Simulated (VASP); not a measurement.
# ZrCd (P4/nmm) in VASP: a series of runs

The runs below take ZrCd through electric field gradients, with PBEsol.

Everything below comes from runs of VASP 6.6.1. Logs are shortened: lines on timing, memory, paths and dates and some standing lists are left out, and cuts for length are marked.

### 1 The structure

It takes space group P4/nmm (No. 129, tetragonal). The conventional cell has a = 3.103 Å, b = 3.103 Å, c = 9.073 Å, α = 90.00°, β = 90.00°, γ = 90.00°. Zr (site symmetry 4mm) has 8 Zr at 3.10 to 3.17 Å and 4 Cd at 3.19 Å as nearest neighbours. Cd (site symmetry 4mm) has 8 Cd at 3.08 to 3.10 Å and 4 Zr at 3.19 Å as nearest neighbours.

The cell comes from a database or a generator and needn't be the stable form of this composition.

### 2 Electric field gradients, PBEsol

File INCAR:

```
PREC = Accurate
ENCUT = 520
EDIFF = 1E-8
ISMEAR = -1
SIGMA = 0.05
LREAL = False
LASPH = True
NELM = 100
ALGO = Normal
ISIF = 2
LWAVE = False
LCHARG = False
GGA = PS
LEFG = True
NBANDS = 32
```

File KPOINTS:

```
Automatic mesh
0
Gamma
  12 12 4
```

File POSCAR:

```
ZrCd
1.0
    3.1028463800      0.0000000000      0.0000000000
    0.0000000000      3.1028463800      0.0000000000
    0.0000000000      0.0000000000      9.0733163500
Zr Cd
2 2
Direct
    0.0000000000      0.5000000000      0.8735441500
    0.5000000000      0.0000000000      0.1264558500
    0.0000000000      0.5000000000      0.3811658300
    0.5000000000      0.0000000000      0.6188341700
```

Potentials or basis: VASP PAW PBE potentials, release 64 (Zr_sv, Cd).

Started as:

```bash
cat potpaw_PBE.64/Zr_sv/POTCAR potpaw_PBE.64/Cd/POTCAR > POTCAR
mpirun -np 1 vasp_std > vasp.out
```

OUTCAR:

```text
PREC = Accurate
   ENCUT = 520
   EDIFF = 1E-8
   ISMEAR = -1
   LREAL = False
   LASPH = True
   NELM = 100
   ISIF = 2
   GGA = PS

 ion  position               nearest neighbor table
   1  0.000  0.500  0.874-   2 3.17   2 3.17   2 3.17   2 3.17   4 3.19   4 3.19   4 3.19   4 3.19

   2  0.500  0.000  0.126-   1 3.17   1 3.17   1 3.17   1 3.17   3 3.19   3 3.19   3 3.19   3 3.19

   3  0.000  0.500  0.381-   4 3.08   4 3.08   4 3.08   4 3.08   2 3.19   2 3.19   2 3.19   2 3.19

   4  0.500  0.000  0.619-   3 3.08   3 3.08   3 3.08   3 3.08   1 3.19   1 3.19   1 3.19   1 3.19

  LATTYP: Found a simple tetragonal cell.
 ALAT       =     3.1028463800
 C/A-ratio  =     2.9241912872

  Lattice vectors:

 A1 = (   3.1028463800,   0.0000000000,   0.0000000000)
 A2 = (   0.0000000000,   3.1028463800,   0.0000000000)
 A3 = (   0.0000000000,   0.0000000000,   9.0733163500)

Analysis of symmetry for initial positions (statically):
=====================================================================
 Subroutine PRICEL returns:
 Original cell was already a primitive cell.

 Routine SETGRP: Setting up the symmetry group for a
 simple tetragonal supercell.

 Subroutine GETGRP returns: Found 16 space group operations
 (whereof  8 operations were pure point group operations)
 out of a pool of 16 trial point group operations.

The static configuration has the point symmetry D_2d.
 The point group associated with its full space group is D_4h.

Analysis of symmetry for dynamics (positions and initial velocities):
=====================================================================
 Subroutine PRICEL returns:
 Original cell was already a primitive cell.

 Routine SETGRP: Setting up the symmetry group for a
 simple tetragonal supercell.

 Subroutine GETGRP returns: Found 16 space group operations
 (whereof  8 operations were pure point group operations)
 out of a pool of 16 trial point group operations.

The dynamic configuration has the point symmetry D_2d.
 The point group associated with its full space group is D_4h.

 Subroutine INISYM returns: Found 16 space group operations
 (whereof  8 operations are pure point group operations),
 and found     1 'primitive' translations

----------------------------------------------------------------------------------------

                                     Primitive cell

  volume of cell :      87.3548

  direct lattice vectors                    reciprocal lattice vectors
     3.102846380  0.000000000  0.000000000     0.322284727  0.000000000  0.000000000
     0.000000000  3.102846380  0.000000000     0.000000000  0.322284727  0.000000000
     0.000000000  0.000000000  9.073316350     0.000000000  0.000000000  0.110213285

  length of vectors
     3.102846380  3.102846380  9.073316350     0.322284727  0.322284727  0.110213285

  position of ions in fractional coordinates (direct lattice)
     0.000000000  0.500000000  0.873544150
     0.500000000  0.000000000  0.126455850
     0.000000000  0.500000000  0.381165830
     0.500000000  0.000000000  0.618834170

  ion indices of the primitive-cell ions
   primitive index   ion index
                 1           1
                 2           2
                 3           3
                 4           4

----------------------------------------------------------------------------------------

 KPOINTS: Automatic mesh

Automatic generation of k-mesh.
 Grid dimensions read from file:
 generate k-points for:   12   12    4

 Generating k-lattice:

  Cartesian coordinates                     Fractional coordinates (reciprocal lattice)
     0.026857061  0.000000000  0.000000000     0.083333333  0.000000000  0.000000000
     0.000000000  0.026857061  0.000000000     0.000000000  0.083333333  0.000000000
     0.000000000  0.000000000  0.027553321     0.000000000  0.000000000  0.250000000

  Length of vectors
     0.026857061  0.026857061  0.027553321

  Shift w.r.t. Gamma in fractional coordinates (k-lattice)
     0.000000000  0.000000000  0.000000000
[... 41 lines left out ...]
 SYSTEM =  unknown system
   PREC   = accura    normal or accurate (medium, high low for compatibility)
   ISTART =      0    job   : 0-new  1-cont  2-samecut
   ICHARG =      2    charge: 1-file 2-atom 10-const
   ISPIN  =      1    spin polarized calculation?
   LNONCOLLINEAR =      F non collinear calculations
   LSORBIT =      F    spin-orbit coupling
   LASPH  =      T    aspherical Exc in radial PAW
   ENCUT  =  520.0 eV  38.22 Ry    6.18 a.u.   5.77  5.77 16.87*2*pi/ulx,y,z
   NELM   =    100;   NELMIN=  2; NELMDL= -5     # of ELM steps
   EDIFF  = 0.1E-07   stopping-criterion for ELM
   LREAL  =      F    real-space projection
   EDIFFG = 0.1E-06   stopping-criterion for IOM
   NSW    =      0    number of steps for IOM
   IBRION =     -1    ionic relax: 0-MD 1-quasi-New 2-CG
   NFREE  =      0    steps in history (QN), initial steepest desc. (CG)
   ISIF   =      2    stress and relaxation
   ISYM   =      2    0-nonsym 1-usesym 2-fastsym
   POTIM  = 0.5000    time-step for ionic-motion
   TEBEG  =    0.0;   TEEND  =   0.0 temperature during run
   PSTRESS=    0.0 pullay stress
   NELECT =      48.0000    total number of electrons
   NUPDOWN=      -1.0000    fix difference up-down
   EMIN   =  10.00;   EMAX   =-10.00  energy-range for DOS
   EFERMI =   0.00;   METHOD = LEGACY
   ISMEAR =    -1;   SIGMA  =   0.05  broadening in eV -4-tet -1-fermi 0-gaus
   EFERMI_NEDOS =   21; number of points for ismear=-14 and -15
   IALGO  =     38    algorithm
   IMIX   =      4    mixing-type and parameters
     AMIX     =   0.40;   BMIX     =  1.00
     AMIX_MAG =   1.60;   BMIX_MAG =  1.00
  volume/ion in A,a.u.               =      21.84       147.37
  Fermi-wavevector in a.u.,A,eV,Ry     =   1.340890  2.533914 24.463072  1.797985
  Thomas-Fermi vector in A             =   2.469167
   LORBIT       =      0    0 simple, 1 ext, 2 COOP (PROOUT), +10 PAW based schemes
   GGA     = PS    functional components
   LHFCALC =     F    Hartree Fock is set to
   AEXX    =    0.0000 exact exchange contribution
   IVDW    =     0    specifies the selected vdW correction
   LEPSILON=     F    determine dielectric tensor
   LRPA    =     F    only Hartree local field effects (RPA)
 non-spin polarized calculation
  energy-cutoff  :      520.00
  volume of cell :       87.35
 maximum number of plane-waves:      2392
 NGX is ok and might be reduce to    24
   NGX = 11   NGY = 11   NGZ = 33

 number of electron      47.9999997 magnetization

 Free energy of the ion-electron system (eV)
  ---------------------------------------------------
  ext. energy  EPLUGINS =         0.00000000
  ---------------------------------------------------
  free energy    TOTEN  =       -21.12358128 eV

  energy without entropy =      -21.09816594  energy(sigma->0) =      -21.11087361

 E-fermi :   5.9841     XC(G=0): -11.3507

 val. band max:        5.9785585038   @ k =   0.1667   0.0833   0.0000
 cond. band min:       5.9991291686   @ k =   0.4167   0.0000   0.0000
 fundamental gap:      0.0205706648
 Fermi energy:         5.9841430273

 k-point     1 :       0.0000    0.0000    0.0000
  band No.  band energies     occupation
      1     -42.6710      2.00000
      2     -42.5686      2.00000
      3     -20.9743      2.00000
      4     -20.4650      2.00000
      5     -20.4079      2.00000
      6     -20.4079      2.00000
[... 829 lines left out ...]
     31      10.3012      0.00000
     32      10.9344      0.00000

 [... further k-points ...]

------------------------ aborting loop because EDIFF is reached ----------------------------------------

  FORCE on cell =-STRESS in cart. coord.  units (eV):
  Direction    XX          YY          ZZ          XY          YZ          ZX
  --------------------------------------------------------------------------------------
  -------------------------------------------------------------------------------------
  Total       -1.5148523     -1.5148523     -1.8208668      0.0000000      0.0000000      0.0000000
  in kB      -27.7839680    -27.7839680    -33.3965919      0.0000000      0.0000000      0.0000000
  external PRESSURE =     -29.6548426 kB  Pullay stress =       0.0000000 kB

 VOLUME and BASIS-vectors are now :
 -----------------------------------------------------------------------------
  energy-cutoff  :      520.00
  volume of cell :       87.35
      direct lattice vectors                 reciprocal lattice vectors
     3.102846380  0.000000000  0.000000000     0.322284727  0.000000000  0.000000000
     0.000000000  3.102846380  0.000000000     0.000000000  0.322284727  0.000000000
     0.000000000  0.000000000  9.073316350     0.000000000  0.000000000  0.110213285

 POSITION                                       TOTAL-FORCE (eV/Angst)
 -----------------------------------------------------------------------------------
      0.00000      1.55142      7.92594        -0.000000      0.000000      0.083968
      1.55142      0.00000      1.14737        -0.000000      0.000000     -0.083968
      0.00000      1.55142      3.45844         0.000000     -0.000000     -0.080238
      1.55142      0.00000      5.61488        -0.000000      0.000000      0.080238
 -----------------------------------------------------------------------------------
    total drift:                                0.000000      0.000000     -0.000000

  FREE ENERGIE OF THE ION-ELECTRON SYSTEM (eV)
  ---------------------------------------------------
  free  energy   TOTEN  =       -21.1235812790 eV

  energy  without entropy=      -21.0981659365  energy(sigma->0) =      -21.11087361

 Electric field gradients (V/A^2)
---------------------------------------------------------------------
 ion       V_xx      V_yy      V_zz      V_xy      V_xz      V_yz
---------------------------------------------------------------------
   1      -2.347    -2.347     4.693    -0.000    -0.000    -0.000
   2      -2.347    -2.347     4.693     0.000     0.000    -0.000
   3      19.367    19.367   -38.733    -0.000    -0.000    -0.000
   4      19.367    19.367   -38.733     0.000    -0.000    -0.000
---------------------------------------------------------------------

 Electric field gradients after diagonalization (V/A^2)
 (convention: |V_zz| > |V_xx| > |V_yy|)
----------------------------------------------------------------------
 ion       V_xx      V_yy      V_zz     asymmetry (V_yy - V_xx)/ V_zz
----------------------------------------------------------------------
   1      -2.347    -2.347     4.693       0.000
   2      -2.347    -2.347     4.693       0.000
   3      19.367    19.367   -38.733       0.000
   4      19.367    19.367   -38.733       0.000
----------------------------------------------------------------------

           NMR quadrupolar parameters

 Cq : quadrupolar parameter    Cq=e*Q*V_zz/h
 eta: asymmetry parameters     (V_yy - V_xx)/ V_zz
 Q  : nuclear electric quadrupole moment in mb (millibarn)
----------------------------------------------------------------------
 ion       Cq(MHz)       eta       Q (mb)
----------------------------------------------------------------------
   1       0.011       0.000       1.000
   2       0.011       0.000       1.000
   3      -0.094       0.000       1.000
   4      -0.094       0.000       1.000
----------------------------------------------------------------------
```

Wall time 76 s (1 thread of Intel Xeon 6975P-C (Granite Rapids), shared host); peak memory 0.32 GiB.

What came out:

| Property | Result |
| --- | --- |
| Free energy | -21.1236 eV |
| Pressure | -3.0 GPa |
| Largest force | 0.084 eV/Å |
| Band gap on the k mesh | none (metal or under the smearing width) |

Forces on the atoms (eV/Å):
```
Zr   0.000  0.000  0.084
Zr   0.000  0.000 -0.084
Cd   0.000  0.000 -0.080
Cd   0.000  0.000  0.080
```

Electric field gradients, principal values (V/Å²):
```
atom     Vxx     Vyy      Vzz
1 Zr  -2.347  -2.347    4.693
2 Zr  -2.347  -2.347    4.693
3 Cd  19.367  19.367  -38.733
4 Cd  19.367  19.367  -38.733
```

Caveat: the PAW data sets were made with another functional, which shifts forces and pressure a little.

### 3 Electric field gradients, PBEsol

File INCAR:

```
SYSTEM = ZrCd
ALGO     = Normal         ! electronic algorithm
EDIFF    = 1E-8           ! SCF threshold, eV
ENCUT    = 520            ! plane-wave cutoff, eV
GGA      = PS             ! functional
ISIF     = 2              ! what is computed and relaxed
ISMEAR   = -1             ! smearing method
LASPH    = .TRUE.         ! aspherical terms in the spheres
LCHARG   = .FALSE.        ! write CHGCAR
LEFG     = .TRUE.       
LREAL    = .FALSE.        ! projectors in reciprocal space
LWAVE    = .FALSE.        ! write WAVECAR
NBANDS   = 32             ! bands
NELM     = 100            ! most SCF steps
PREC     = Accurate       ! precision mode
SIGMA    = 0.05           ! smearing width, eV
```

File KPOINTS:

```
k-points
0
G
  12 12 4
  0 0 0
```

POSCAR is that of step 2.

Potentials or basis: VASP PAW PBE potentials, release 64 (Zr_sv, Cd).

Started as:

```bash
cat potpaw_PBE.64/Zr_sv/POTCAR potpaw_PBE.64/Cd/POTCAR > POTCAR
mpirun -np 1 vasp_std > vasp.out
```

OUTCAR:

```text
SYSTEM = ZrCd
   EDIFF = 1E-8
   ENCUT = 520
   GGA = PS
   ISIF = 2
   ISMEAR = -1
   LASPH = .TRUE.
   LREAL = .FALSE.
   NELM = 100
   PREC = Accurate

 ion  position               nearest neighbor table
   1  0.000  0.500  0.874-   2 3.17   2 3.17   2 3.17   2 3.17   4 3.19   4 3.19   4 3.19   4 3.19

   2  0.500  0.000  0.126-   1 3.17   1 3.17   1 3.17   1 3.17   3 3.19   3 3.19   3 3.19   3 3.19

   3  0.000  0.500  0.381-   4 3.08   4 3.08   4 3.08   4 3.08   2 3.19   2 3.19   2 3.19   2 3.19

   4  0.500  0.000  0.619-   3 3.08   3 3.08   3 3.08   3 3.08   1 3.19   1 3.19   1 3.19   1 3.19

  LATTYP: Found a simple tetragonal cell.
 ALAT       =     3.1028463800
 C/A-ratio  =     2.9241912872

  Lattice vectors:

 A1 = (   3.1028463800,   0.0000000000,   0.0000000000)
 A2 = (   0.0000000000,   3.1028463800,   0.0000000000)
 A3 = (   0.0000000000,   0.0000000000,   9.0733163500)

Analysis of symmetry for initial positions (statically):
=====================================================================
 Subroutine PRICEL returns:
 Original cell was already a primitive cell.

[... 1047 lines left out ...]
      1.55142      0.00000      1.14737        -0.000000      0.000000     -0.083968
      0.00000      1.55142      3.45844         0.000000     -0.000000     -0.080238
      1.55142      0.00000      5.61488        -0.000000      0.000000      0.080238
 -----------------------------------------------------------------------------------
    total drift:                                0.000000      0.000000     -0.000000

  FREE ENERGIE OF THE ION-ELECTRON SYSTEM (eV)
  ---------------------------------------------------
  free  energy   TOTEN  =       -21.1235812790 eV

  energy  without entropy=      -21.0981659365  energy(sigma->0) =      -21.11087361

 Electric field gradients (V/A^2)
---------------------------------------------------------------------
 ion       V_xx      V_yy      V_zz      V_xy      V_xz      V_yz
---------------------------------------------------------------------
   1      -2.347    -2.347     4.693    -0.000    -0.000    -0.000
   2      -2.347    -2.347     4.693     0.000     0.000    -0.000
   3      19.367    19.367   -38.733    -0.000    -0.000    -0.000
   4      19.367    19.367   -38.733     0.000    -0.000    -0.000
---------------------------------------------------------------------

 Electric field gradients after diagonalization (V/A^2)
 (convention: |V_zz| > |V_xx| > |V_yy|)
----------------------------------------------------------------------
 ion       V_xx      V_yy      V_zz     asymmetry (V_yy - V_xx)/ V_zz
----------------------------------------------------------------------
   1      -2.347    -2.347     4.693       0.000
   2      -2.347    -2.347     4.693       0.000
   3      19.367    19.367   -38.733       0.000
   4      19.367    19.367   -38.733       0.000
----------------------------------------------------------------------

           NMR quadrupolar parameters

 Cq : quadrupolar parameter    Cq=e*Q*V_zz/h
 eta: asymmetry parameters     (V_yy - V_xx)/ V_zz
 Q  : nuclear electric quadrupole moment in mb (millibarn)
----------------------------------------------------------------------
 ion       Cq(MHz)       eta       Q (mb)
----------------------------------------------------------------------
   1       0.011       0.000       1.000
   2       0.011       0.000       1.000
   3      -0.094       0.000       1.000
   4      -0.094       0.000       1.000
----------------------------------------------------------------------
```

OSZICAR:

```text
N       E                     dE             d eps       ncg     rms          rms(c)
DAV:   1     0.454573290734E+03    0.45457E+03   -0.25315E+04  5376   0.151E+03
DAV:   2     0.546736938980E+01   -0.44911E+03   -0.43222E+03  6000   0.437E+02
DAV:   3    -0.224072543394E+02   -0.27875E+02   -0.27427E+02  8920   0.937E+01
DAV:   4    -0.233029546499E+02   -0.89570E+00   -0.89339E+00  6720   0.133E+01
DAV:   5    -0.233353462125E+02   -0.32392E-01   -0.32388E-01  7424   0.167E+00    0.164E+01
DAV:   6    -0.213753867678E+02    0.19600E+01   -0.53630E+00  6368   0.166E+01    0.801E+00
DAV:   7    -0.211649780354E+02    0.21041E+00   -0.82197E-01  6368   0.546E+00    0.266E+00
DAV:   8    -0.211248064384E+02    0.40172E-01   -0.18221E-01  6696   0.209E+00    0.132E+00
DAV:   9    -0.211237145553E+02    0.10919E-02   -0.15720E-02  6432   0.104E+00    0.106E-01
DAV:  10    -0.211235446650E+02    0.16989E-03   -0.17133E-03  6496   0.258E-01    0.601E-02
DAV:  11    -0.211235745596E+02   -0.29895E-04   -0.12633E-04  6536   0.753E-02    0.182E-02
DAV:  12    -0.211235818103E+02   -0.72507E-05   -0.12790E-05  6680   0.236E-02    0.721E-03
DAV:  13    -0.211235811232E+02    0.68714E-06   -0.15631E-06  7056   0.735E-03    0.169E-03
DAV:  14    -0.211235812845E+02   -0.16138E-06   -0.13018E-07  6664   0.217E-03    0.595E-04
DAV:  15    -0.211235812790E+02    0.54906E-08   -0.61634E-09  3448   0.531E-04
   1 F= -.21123581E+02 E0= -.21110874E+02  d E =-.254153E-01
```

It took 82 s on 1 thread of Intel Xeon 6975P-C (Granite Rapids), shared host; peak memory 0.32 GiB.

Results:

```yaml
Free_energy: -21.1236 eV
Pressure: -3.0 GPa
Largest_force: 0.084 eV/Å
Band_gap_on_the_k_mesh: none (metal or under the smearing width)
```

Forces in eV/Å, atoms in the order of the input:
```
Zr   0.000  0.000  0.084
Zr   0.000  0.000 -0.084
Cd   0.000  0.000 -0.080
Cd   0.000  0.000  0.080
```

Levels at points of the mesh, in eV from the Fermi level:
```csv
k point,band 22,band 23,band 24,band 25,band 26,band 27
"(0.00, 0.00, 0.00)",-2.00,-1.67,-0.28,0.75,1.90,1.95
"(0.50, 0.00, 0.00)",-2.60,-0.60,-0.60,0.32,0.32,1.79
"(0.50, 0.50, 0.00)",-1.73,0.86,0.86,0.87,0.87,2.29
"(0.00, 0.00, 0.50)",-2.03,-1.67,-0.28,-0.16,1.90,1.99
"(0.50, 0.00, 0.50)",-1.78,-1.45,-1.45,0.22,0.22,1.80
"(0.50, 0.50, 0.50)",-1.34,-0.63,-0.63,1.81,1.81,3.00
```

Electric field gradients, principal values (V/Å²):
| atom | Vxx | Vyy | Vzz |
| --- | --- | --- | --- |
| 1 Zr | -2.347 | -2.347 | 4.693 |
| 2 Zr | -2.347 | -2.347 | 4.693 |
| 3 Cd | 19.367 | 19.367 | -38.733 |
| 4 Cd | 19.367 | 19.367 | -38.733 |

Caveat: the PAW data sets were made with another functional, which shifts forces and pressure a little.
